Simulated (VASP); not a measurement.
# AlIr (Pm-3m) in VASP: further runs, part 2 of 2

VASP 6.6.1. The steps go on from the part before.

### Step 4. Single point, PBEsol

Contents of INCAR:

```
PREC = Accurate ; ENCUT = 500
EDIFF = 1E-6 ; ISMEAR = -1
SIGMA = 0.05 ; LREAL = False
LASPH = True ; NELM = 120
ALGO = Normal ; ISIF = 2
LWAVE = False ; LCHARG = False
GGA = PS ; NBANDS = 13
ISYM = 0 ; GGA_COMPAT = False
```

Contents of KPOINTS:

```
regular mesh
0
Gamma
  10 10 10
```

Contents of POSCAR:

```
AlIr
1.0
    2.9945548500      0.0000000000      0.0000000000
    0.0000000000      2.9945548500      0.0000000000
    0.0000000000      0.0000000000      2.9945548500
Al Ir
1 1
Direct
    0.0000000000      0.0000000000      0.0000000000
    0.5000000000      0.5000000000      0.5000000000
```

Potentials or basis: VASP PAW PBE potentials, release 64 (Al, Ir).

Started as:

```
cat potpaw_PBE.64/Al/POTCAR potpaw_PBE.64/Ir/POTCAR > POTCAR
mpirun -np 1 vasp_std > vasp.out
```

OUTCAR:

```text
PREC = Accurate
   ENCUT = 500
   EDIFF = 1E-6
   ISMEAR = -1
   LREAL = False
   LASPH = True
   NELM = 120
   ISIF = 2
   GGA = PS
   ISYM = 0

 ion  position               nearest neighbor table
   1  0.000  0.000  0.000-   2 2.59   2 2.59   2 2.59   2 2.59   2 2.59   2 2.59   2 2.59   2 2.59

   2  0.500  0.500  0.500-   1 2.59   1 2.59   1 2.59   1 2.59   1 2.59   1 2.59   1 2.59   1 2.59

IMPORTANT INFORMATION: All symmetrisations will be switched off!
NOSYMM: (Re-)initialisation of all symmetry stuff for point group C_1.

----------------------------------------------------------------------------------------

                                     Primitive cell

  volume of cell :      26.8532

  direct lattice vectors                    reciprocal lattice vectors
     2.994554850  0.000000000  0.000000000     0.333939450  0.000000000  0.000000000
     0.000000000  2.994554850  0.000000000     0.000000000  0.333939450  0.000000000
     0.000000000  0.000000000  2.994554850     0.000000000  0.000000000  0.333939450

  length of vectors
     2.994554850  2.994554850  2.994554850     0.333939450  0.333939450  0.333939450

  position of ions in fractional coordinates (direct lattice)
     0.000000000  0.000000000  0.000000000
     0.500000000  0.500000000  0.500000000

[... 133 lines left out ...]
      1      -1.5512      2.00000
      2       4.8976      2.00000
      3       4.8977      2.00000
      4       8.9707      2.00000
      5       8.9707      2.00000
      6       8.9707      2.00000
      7      15.0104      0.00000
      8      15.0104      0.00000
      9      15.0104      0.00000
     10      20.6274      0.00000
     11      20.6274      0.00000
     12      22.2680      0.00000
     13      29.1470      0.00000
[... 354 lines left out ...]
  band No.  band energies     occupation
      1      -0.5711      2.00000
      2       5.1567      2.00000
      3       5.2475      2.00000
      4       7.8369      2.00000
      5       8.1701      2.00000
      6       8.8400      2.00000
      7      12.8241      0.00000
      8      15.3557      0.00000
      9      16.8116      0.00000
     10      19.3208      0.00000
     11      22.2117      0.00000
     12      25.6770      0.00000
     13      26.1235      0.00000

 [... further k-points ...]
[... 5 lines left out ...]
  --------------------------------------------------------------------------------------
  -------------------------------------------------------------------------------------
  Total       -0.1146389     -0.1146401     -0.1146467     -0.0000002     -0.0000002     -0.0000001
  in kB       -6.8398376     -6.8399100     -6.8403036     -0.0000134     -0.0000104     -0.0000078
  external PRESSURE =      -6.8400171 kB  Pullay stress =       0.0000000 kB

 VOLUME and BASIS-vectors are now :
 -----------------------------------------------------------------------------
  energy-cutoff  :      500.00
  volume of cell :       26.85
      direct lattice vectors                 reciprocal lattice vectors
     2.994554850  0.000000000  0.000000000     0.333939450  0.000000000  0.000000000
     0.000000000  2.994554850  0.000000000     0.000000000  0.333939450  0.000000000
     0.000000000  0.000000000  2.994554850     0.000000000  0.000000000  0.333939450

 POSITION                                       TOTAL-FORCE (eV/Angst)
 -----------------------------------------------------------------------------------
      0.00000      0.00000      0.00000         0.000000      0.000000      0.000000
      1.49728      1.49728      1.49728        -0.000000     -0.000000     -0.000000
 -----------------------------------------------------------------------------------
    total drift:                               -0.000000      0.000000     -0.000000

  FREE ENERGIE OF THE ION-ELECTRON SYSTEM (eV)
  ---------------------------------------------------
  free  energy   TOTEN  =       -15.7976392049 eV

  energy  without entropy=      -15.7930016548  energy(sigma->0) =      -15.79532043
```

OSZICAR:

```text
N       E                     dE             d eps       ncg     rms          rms(c)
DAV:   1     0.545580750080E+02    0.54558E+02   -0.49894E+03 13280   0.788E+02
DAV:   2    -0.144395061695E+02   -0.68998E+02   -0.60398E+02 13669   0.191E+02
DAV:   3    -0.165396202403E+02   -0.21001E+01   -0.20848E+01 16897   0.368E+01
DAV:   4    -0.165680974776E+02   -0.28477E-01   -0.28470E-01 14764   0.423E+00
DAV:   5    -0.165689461231E+02   -0.84865E-03   -0.84863E-03 16965   0.775E-01    0.140E+01
DAV:   6    -0.158845535373E+02    0.68439E+00   -0.29833E+00 16144   0.171E+01    0.277E+00
DAV:   7    -0.158242827877E+02    0.60271E-01   -0.10463E-01 15419   0.324E+00    0.207E+00
DAV:   8    -0.157980033330E+02    0.26279E-01   -0.13387E-02 14984   0.801E-01    0.242E-01
DAV:   9    -0.157976476988E+02    0.35563E-03   -0.82976E-04 18143   0.263E-01    0.104E-01
DAV:  10    -0.157976407365E+02    0.69623E-05   -0.65416E-05 15934   0.840E-02    0.629E-03
DAV:  11    -0.157976394131E+02    0.13234E-05   -0.26810E-06 15329   0.166E-02    0.319E-03
DAV:  12    -0.157976392049E+02    0.20821E-06   -0.96429E-08  8272   0.232E-03
   1 F= -.15797639E+02 E0= -.15795320E+02  d E =-.463755E-02
```

stdout:

```text
POSCAR found type information on POSCAR AlIr
 POSCAR found :  2 types and       2 ions
 scaLAPACK will be used
 -----------------------------------------------------------------------------
|                                                                             |
|                                                                             |
|     You enforced a specific xc type in the INCAR file but a different       |
|     I HOPE YOU KNOW WHAT YOU ARE DOING!                                     |
|                                                                             |
 -----------------------------------------------------------------------------

 LDA part: xc-table for (Slater+PW92), standard interpolation
 POSCAR, INCAR and KPOINTS ok, starting setup
 FFT: planning ... GRIDC
 FFT: planning ... GRID_SOFT
 FFT: planning ... GRID
 WAVECAR not read
 entering main loop
```

It took 36 s on 1 thread of Intel Xeon 6975P-C (Granite Rapids), shared host; peak memory 0.29 GiB.

Results:

* Free energy: -15.7976 eV
* Pressure: -0.7 GPa
* Band gap on the k mesh: zero (band 6 reaches 12.20 eV, above the bottom of band 7 at 10.51 eV)

Caveat: the PAW data sets were made with another functional, which shifts forces and pressure a little; spin-orbit coupling is left out, which moves the levels of the heavy elements.

### Step 5. The runs side by side

| cutoff (eV) | smearing | gap on the mesh (eV) | pressure (GPa) |
| --- | --- | --- | --- |
| 520 | fermi-dirac 0.05 eV | none | -0.7 |
| 520 | gaussian 0.01 eV | none | -0.7 |
| 500 | fermi-dirac 0.05 eV | none | -0.7 |

Alike in all rows: task single point; level PBEsol; potentials or basis VASP PAW PBE potentials, release 64 (Al, Ir); no spin polarisation; cell as given; k mesh 10 × 10 × 10.

Every run on the cell as given and a fine mesh finds a metal.

Caveats: the PAW data sets were made with another functional, which shifts forces and pressure a little; spin-orbit coupling is left out, which moves the levels of the heavy elements.

Total energies depend on the potentials used, so only differences within one code and one set of settings carry meaning.
